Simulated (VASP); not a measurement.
# CdIn (P-6m2) in VASP: further runs, part 2 of 2

VASP 6.6.1.

### 5 Single point, PBEsol (25.10 Å³/atom)

This run uses another cell than the first one, of 25.10 Å³/atom.

Input file INCAR:

```
PREC = Accurate
ENCUT = 520
EDIFF = 1E-6
ISMEAR = 0
SIGMA = 0.15
LREAL = F
LASPH = T
NELM = 60
ALGO = Fast
ISIF = 2
LWAVE = F
LCHARG = T
GGA = PS
LELF = T
LVHAR = T
NBANDS = 20
```

Input file KPOINTS:

```
regular mesh
0
Gamma
  18 18 10
```

Input file POSCAR:

```
CdIn
1.0
    3.4855935014      0.0000000000      0.0000000000
   -1.7427967507      3.0186125195      0.0000000000
    0.0000000000      0.0000000000      4.7707318254
Cd In
1 1
Direct
    0.0000000000      0.0000000000      0.5000000000
    0.6666666667      0.3333333333      0.0000000000
```

Potentials or basis: VASP PAW PBE potentials, release 64 (Cd, In_d).

Command:

```bash
$ cat potpaw_PBE.64/Cd/POTCAR potpaw_PBE.64/In_d/POTCAR > POTCAR
$ mpirun -np 1 vasp_std > vasp.out
```

OUTCAR:

```text
PREC = Accurate
   ENCUT = 520
   EDIFF = 1E-6
   ISMEAR = 0
   LREAL = F
   LASPH = T
   NELM = 60
   ISIF = 2
   GGA = PS

 ion  position               nearest neighbor table
   1  0.000  0.000  0.500-   2 3.12   2 3.12   2 3.12   2 3.12   2 3.12   2 3.12
   2  0.667  0.333  0.000-   1 3.12   1 3.12   1 3.12   1 3.12   1 3.12   1 3.12

  LATTYP: Found a hexagonal cell.
 ALAT       =     3.4855935014
 C/A-ratio  =     1.3687000000

  Lattice vectors:

 A1 = (   3.4855935014,   0.0000000000,   0.0000000000)
 A2 = (  -1.7427967507,   3.0186125195,   0.0000000000)
 A3 = (   0.0000000000,   0.0000000000,   4.7707318254)

Analysis of symmetry for initial positions (statically):
=====================================================================
 Subroutine PRICEL returns:
 Original cell was already a primitive cell.

 Routine SETGRP: Setting up the symmetry group for a
 hexagonal supercell.

 Subroutine GETGRP returns: Found 12 space group operations
 (whereof 12 operations were pure point group operations)
 out of a pool of 24 trial point group operations.

The static configuration has the point symmetry D_3h.

Analysis of symmetry for dynamics (positions and initial velocities):
=====================================================================
 Subroutine PRICEL returns:
 Original cell was already a primitive cell.

 Routine SETGRP: Setting up the symmetry group for a
 hexagonal supercell.

 Subroutine GETGRP returns: Found 12 space group operations
 (whereof 12 operations were pure point group operations)
 out of a pool of 24 trial point group operations.

The dynamic configuration has the point symmetry D_3h.

 Subroutine INISYM returns: Found 12 space group operations
 (whereof 12 operations are pure point group operations),
 and found     1 'primitive' translations
[... 108 lines left out ...]
   EMIN   =  10.00;   EMAX   =-10.00  energy-range for DOS
   EFERMI =   0.00;   METHOD = LEGACY
   ISMEAR =     0;   SIGMA  =   0.15  broadening in eV -4-tet -1-fermi 0-gaus
   EFERMI_NEDOS =   21; number of points for ismear=-14 and -15
   IALGO  =     68    algorithm
   IMIX   =      4    mixing-type and parameters
     AMIX     =   0.40;   BMIX     =  1.00
     AMIX_MAG =   1.60;   BMIX_MAG =  1.00
  volume/ion in A,a.u.               =      25.10       169.37
  Fermi-wavevector in a.u.,A,eV,Ry     =   1.297673  2.452246 22.911587  1.683954
  Thomas-Fermi vector in A             =   2.429050
   LORBIT       =      0    0 simple, 1 ext, 2 COOP (PROOUT), +10 PAW based schemes
   GGA     = PS    functional components
   LHFCALC =     F    Hartree Fock is set to
   AEXX    =    0.0000 exact exchange contribution
   IVDW    =     0    specifies the selected vdW correction
   LEPSILON=     F    determine dielectric tensor
   LRPA    =     F    only Hartree local field effects (RPA)
 non-spin polarized calculation
 RMM-DIIS sequential band-by-band and
 Gauss-broadening in eV      SIGMA  =   0.15
  energy-cutoff  :      520.00
  volume of cell :       50.20
 maximum number of plane-waves:      1375
 NGX is ok and might be reduce to    28
   NGX = 13   NGY = 13   NGZ = 17

 number of electron      25.0000005 magnetization

 Free energy of the ion-electron system (eV)
  ---------------------------------------------------
  ext. energy  EPLUGINS =         0.00000000
  ---------------------------------------------------
  free energy    TOTEN  =        -4.04128613 eV

  energy without entropy =       -4.03015863  energy(sigma->0) =       -4.03572238

 E-fermi :   4.8065     XC(G=0): -10.5096

 val. band max:        4.7994045350   @ k =   0.3333   0.2778   0.3000
 cond. band min:       4.8097382776   @ k =   0.2778   0.1667   0.4000
 fundamental gap:      0.0103337426
 Fermi energy:         4.8065421154

 k-point     1 :       0.0000    0.0000    0.0000
  band No.  band energies     occupation
      1      -9.7533      2.00000
      2      -9.7085      2.00000
      3      -9.7085      2.00000
      4      -9.5949      2.00000
      5      -9.5949      2.00000
      6      -4.4198      2.00000
[... 541 lines left out ...]
     19      13.7907      0.00000
     20      14.4476      0.00000

 [... further k-points ...]

------------------------ aborting loop because EDIFF is reached ----------------------------------------

  FORCE on cell =-STRESS in cart. coord.  units (eV):
  Direction    XX          YY          ZZ          XY          YZ          ZX
  --------------------------------------------------------------------------------------
  -------------------------------------------------------------------------------------
  Total       -0.5937346     -0.5937346     -0.3832199     -0.0000000      0.0000000      0.0000000
  in kB      -18.9510738    -18.9510738    -12.2317768     -0.0000000      0.0000000      0.0000000
  external PRESSURE =     -16.7113081 kB  Pullay stress =       0.0000000 kB

 VOLUME and BASIS-vectors are now :
 -----------------------------------------------------------------------------
  energy-cutoff  :      520.00
  volume of cell :       50.20
      direct lattice vectors                 reciprocal lattice vectors
     3.485593501  0.000000000  0.000000000     0.286895187  0.165639014  0.000000000
    -1.742796751  3.018612519  0.000000000     0.000000000  0.331278027  0.000000000
     0.000000000  0.000000000  4.770731825     0.000000000  0.000000000  0.209611447

 POSITION                                       TOTAL-FORCE (eV/Angst)
 -----------------------------------------------------------------------------------
      0.00000      0.00000      2.38537        -0.000000      0.000000      0.000000
      1.74280      1.00620      0.00000         0.000000     -0.000000      0.000000
 -----------------------------------------------------------------------------------
    total drift:                                0.000000     -0.000000      0.000000

  FREE ENERGIE OF THE ION-ELECTRON SYSTEM (eV)
  ---------------------------------------------------
  free  energy   TOTEN  =        -4.0412861343 eV

  energy  without entropy=       -4.0301586327  energy(sigma->0) =       -4.03572238
```

OSZICAR:

```text
N       E                     dE             d eps       ncg     rms          rms(c)
DAV:   1     0.205763602508E+03    0.20576E+03   -0.12462E+04  8892   0.153E+03
DAV:   2     0.711688678390E+01   -0.19865E+03   -0.19206E+03  8996   0.379E+02
DAV:   3    -0.397745557371E+01   -0.11094E+02   -0.11023E+02 10432   0.976E+01
DAV:   4    -0.420257333541E+01   -0.22512E+00   -0.22502E+00  9992   0.131E+01
DAV:   5    -0.421098321004E+01   -0.84099E-02   -0.84095E-02 11848   0.250E+00    0.350E+00
RMM:   6    -0.405610696967E+01    0.15488E+00   -0.29979E-01  9521   0.480E+00    0.264E+00
RMM:   7    -0.404322322714E+01    0.12884E-01   -0.25610E-02 10888   0.155E+00    0.135E+00
RMM:   8    -0.404113447362E+01    0.20888E-02   -0.71809E-03 11647   0.893E-01    0.132E-01
RMM:   9    -0.404121025331E+01   -0.75780E-04   -0.19384E-03 12358   0.606E-01    0.767E-02
RMM:  10    -0.404126519195E+01   -0.54939E-04   -0.63253E-04 13155   0.236E-01    0.907E-02
RMM:  11    -0.404127941341E+01   -0.14221E-04   -0.13862E-04 13569   0.124E-01    0.913E-02
RMM:  12    -0.404127650636E+01    0.29070E-05   -0.44969E-05 11263   0.632E-02    0.203E-01
RMM:  13    -0.404128990904E+01   -0.13403E-04   -0.60232E-05 11057   0.100E-01    0.165E-01
RMM:  14    -0.404128603887E+01    0.38702E-05   -0.18035E-05 11525   0.510E-02    0.462E-02
RMM:  15    -0.404128613432E+01   -0.95456E-07   -0.51843E-06  8415   0.166E-02
   1 F= -.40412861E+01 E0= -.40357224E+01  d E =-.111275E-01
```

stdout:

```text
POSCAR found type information on POSCAR CdIn
 POSCAR found :  2 types and       2 ions
 scaLAPACK will be used
 -----------------------------------------------------------------------------
|                                                                             |
|                                                                             |
|     You enforced a specific xc type in the INCAR file but a different       |
|     I HOPE YOU KNOW WHAT YOU ARE DOING!                                     |
|                                                                             |
 -----------------------------------------------------------------------------

 LDA part: xc-table for (Slater+PW92), standard interpolation
 POSCAR, INCAR and KPOINTS ok, starting setup
 FFT: planning ... GRIDC
 FFT: planning ... GRID_SOFT
 FFT: planning ... GRID
 WAVECAR not read
 entering main loop
WARNING in EDDRMM: call to ZHEGV failed, returncode =   8  4     20
WARNING in EDDRMM: call to ZHEGV failed, returncode =   6  3     19
WARNING in EDDRMM: call to ZHEGV failed, returncode =   8  4     20
```

Run time: 2.2 min. Hardware: 1 thread of AMD EPYC 9R45 (Zen 5), shared host; peak memory 0.31 GiB.

Results:

* Free energy: -4.0413 eV
* Pressure: -1.7 GPa
* Band gap on the k mesh: zero (an odd number of electrons rules out a gap without spin polarisation)

Caveat: the PAW data sets were made with another functional, which shifts forces and pressure a little; spin-orbit coupling is left out, which moves the levels of the heavy elements.

### 6 Single point, PBEsol (25.10 Å³/atom)

This run uses another cell than the first one, of 25.10 Å³/atom.

Input file INCAR:

```
PREC = Accurate ; ENCUT = 520
EDIFF = 1E-6 ; ISMEAR = 0
SIGMA = 0.15 ; LREAL = False
LASPH = True ; NELM = 60
ALGO = Fast ; ISIF = 2
LWAVE = False ; LCHARG = False
GGA = PS ; NBANDS = 20
```

Input file KPOINTS:

```
Automatic mesh
0
Gamma
  18 18 10
```

Input file POSCAR:

```
CdIn
1.0
    3.1824294023      0.0000000000      0.0000000000
   -1.5912147011      2.7560647081      0.0000000000
    0.0000000000      0.0000000000      5.7229627941
Cd In
1 1
Direct
    0.0000000000      0.0000000000      0.5000000000
    0.6666666667      0.3333333333      0.0000000000
```

Potentials or basis: VASP PAW PBE potentials, release 64 (Cd, In_d).

Command:

```bash
$ cat potpaw_PBE.64/Cd/POTCAR potpaw_PBE.64/In_d/POTCAR > POTCAR
$ mpirun -np 1 vasp_std > vasp.out
```

It took 2.1 min on 1 thread of Intel Xeon 6975P-C (Granite Rapids), shared host; peak memory 0.33 GiB.

Results (log left out):

```
Free energy            : -4.0614 eV
Pressure               : -2.1 GPa
Band gap on the k mesh : zero (an odd number of electrons rules out a gap without spin polarisation)
```

Stress tensor (GPa, compression positive):
```
-1.78  0.00  0.00
 0.00 -1.78  0.00
 0.00  0.00 -2.83
```

Levels at points of the mesh, in eV from the Fermi level:
| k point | band 8 | band 9 | band 10 | band 11 | band 12 | band 13 | band 14 | band 15 | band 16 | band 17 |
| --- | --- | --- | --- | --- | --- | --- | --- | --- | --- | --- |
| (0.00, 0.00, 0.00) | -8.77 | -8.77 | -8.37 | -8.37 | -3.83 | -3.13 | 9.70 | 10.75 | 10.75 | 12.24 |
| (0.50, 0.00, 0.00) | -8.48 | -8.47 | -8.08 | -3.72 | -3.11 | 0.96 | 1.49 | 1.82 | 3.86 | 5.81 |
| (0.00, 0.00, 0.50) | -8.77 | -8.41 | -8.37 | -8.37 | -6.85 | 2.79 | 2.99 | 11.06 | 11.06 | 12.24 |
| (0.50, 0.00, 0.50) | -8.48 | -8.42 | -8.08 | -3.08 | -2.52 | -1.61 | -0.72 | 6.38 | 6.58 | 6.98 |

Caveat: the PAW data sets were made with another functional, which shifts forces and pressure a little; spin-orbit coupling is left out, which moves the levels of the heavy elements.

### 7 The runs side by side

| cell | further INCAR settings | gap on the mesh (eV) | pressure (GPa) |
| --- | --- | --- | --- |
| a = 3.316, b = 3.316, c = 4.972 Å, angles 90.0, 90.0, 120.0°, 2 atoms | ALGO = Fast; EDIFF = 1e-07; NBANDS = 20 | none | 0.5 |
| a = 3.280, b = 3.280, c = 5.386 Å, angles 90.0, 90.0, 120.0°, 2 atoms | ALGO = Fast; EDIFF = 1e-06; NBANDS = 20 | none | -2.3 |
| a = 3.087, b = 3.087, c = 6.081 Å, angles 90.0, 90.0, 120.0°, 2 atoms | ALGO = Fast; EDIFF = 1e-07; NBANDS = 20 | none | -1.6 |
| a = 3.486, b = 3.486, c = 4.771 Å, angles 90.0, 90.0, 120.0°, 2 atoms | ALGO = Fast; EDIFF = 1e-06; NBANDS = 20 | none | -1.7 |
| a = 3.182, b = 3.182, c = 5.723 Å, angles 90.0, 90.0, 120.0°, 2 atoms | ALGO = Fast; EDIFF = 1e-06; NBANDS = 20 | none | -2.1 |

Alike in all rows: task single point; level PBEsol; potentials or basis VASP PAW PBE potentials, release 64 (Cd, In_d); no spin polarisation; k mesh 18 × 18 × 10; cutoff (eV) 520; smearing gaussian 0.15 eV.

Caveats: the PAW data sets were made with another functional, which shifts forces and pressure a little; spin-orbit coupling is left out, which moves the levels of the heavy elements.

Total energies depend on the potentials used, so only differences within one code and one set of settings carry meaning.
